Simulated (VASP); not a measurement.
Ca2AsI (strained measured structure): one PBE single-point calculation in two programs

```
Ca As I
1.0
     2.22764    1.28613    7.45736
    -2.22764    1.28613    7.45736
     0.00000   -2.57226    7.45736
Ca As I
2 1 1
Direct
  0.23058 0.23058 0.23058
  0.76942 0.76942 0.76942
  0.50000 0.50000 0.50000
  0.00000 0.00000 0.00000
```

Each program uses its own PAW datasets. VASP's cell holds 32 valence electrons and the unnamed code's 52. The unnamed code's stress includes a Pulay correction; VASP's doesn't.

Cutoffs: 520 eV in VASP, 420 eV in the unnamed code. k meshes: 8×8×8 and 8×8×8.

```tsv
	VASP	unnamed code
gap between bands v and c	1.64 eV	1.65 eV
least direct gap	1.92 eV	1.93 eV
pressure	-0.5 GPa	-0.6 GPa
largest force	0.03 eV/Å	0.02 eV/Å
```

Band v is the last that the valence electrons fill when counted band by band, and c is the next. Levels in eV from the top of v, the unnamed code:

```
point    v−1      v     c   c+1
    Γ   0.00   0.00  2.14  3.01
    T  -0.15  -0.15  2.50  3.25
  H_2  -1.20  -0.33  2.83  2.91
  H_0  -1.20  -0.33  2.83  2.91
    L  -0.62  -0.28  2.25  3.09
  S_0  -1.26  -0.34  2.81  3.08
  S_2  -1.26  -0.34  2.81  3.08
    F  -0.30  -0.28  1.65  2.87
```

VASP:

| point | v−1 | v | c | c+1 |
| --- | --- | --- | --- | --- |
| Γ | 0.00 | 0.00 | 2.14 | 3.00 |
| T | -0.15 | -0.15 | 2.50 | 3.25 |
| H_2 | -1.20 | -0.34 | 2.82 | 2.90 |
| H_0 | -1.20 | -0.34 | 2.82 | 2.90 |
| L | -0.62 | -0.28 | 2.25 | 3.08 |
| S_0 | -1.26 | -0.34 | 2.80 | 3.08 |
| S_2 | -1.26 | -0.34 | 2.80 | 3.08 |
| F | -0.30 | -0.28 | 1.64 | 2.87 |

Forces (eV/Å), VASP:

```
atom     Fx     Fy      Fz
  Ca  0.000  0.000   0.034
  Ca  0.000  0.000  -0.034
  As  0.000  0.000   0.000
   I  0.000  0.000   0.000
```

unnamed code:

```
atom     Fx     Fy      Fz
  Ca  0.000  0.000   0.018
  Ca  0.000  0.000  -0.018
  As  0.000  0.000   0.000
   I  0.000  0.000   0.000
```

Run time: the PBE single point behind this (4 atoms in its input) needed 9.7 min on one MPI rank of Intel Xeon Platinum 8488C. Command: `mpirun -np 1 vasp_std`. The host was shared, so the time is rough.
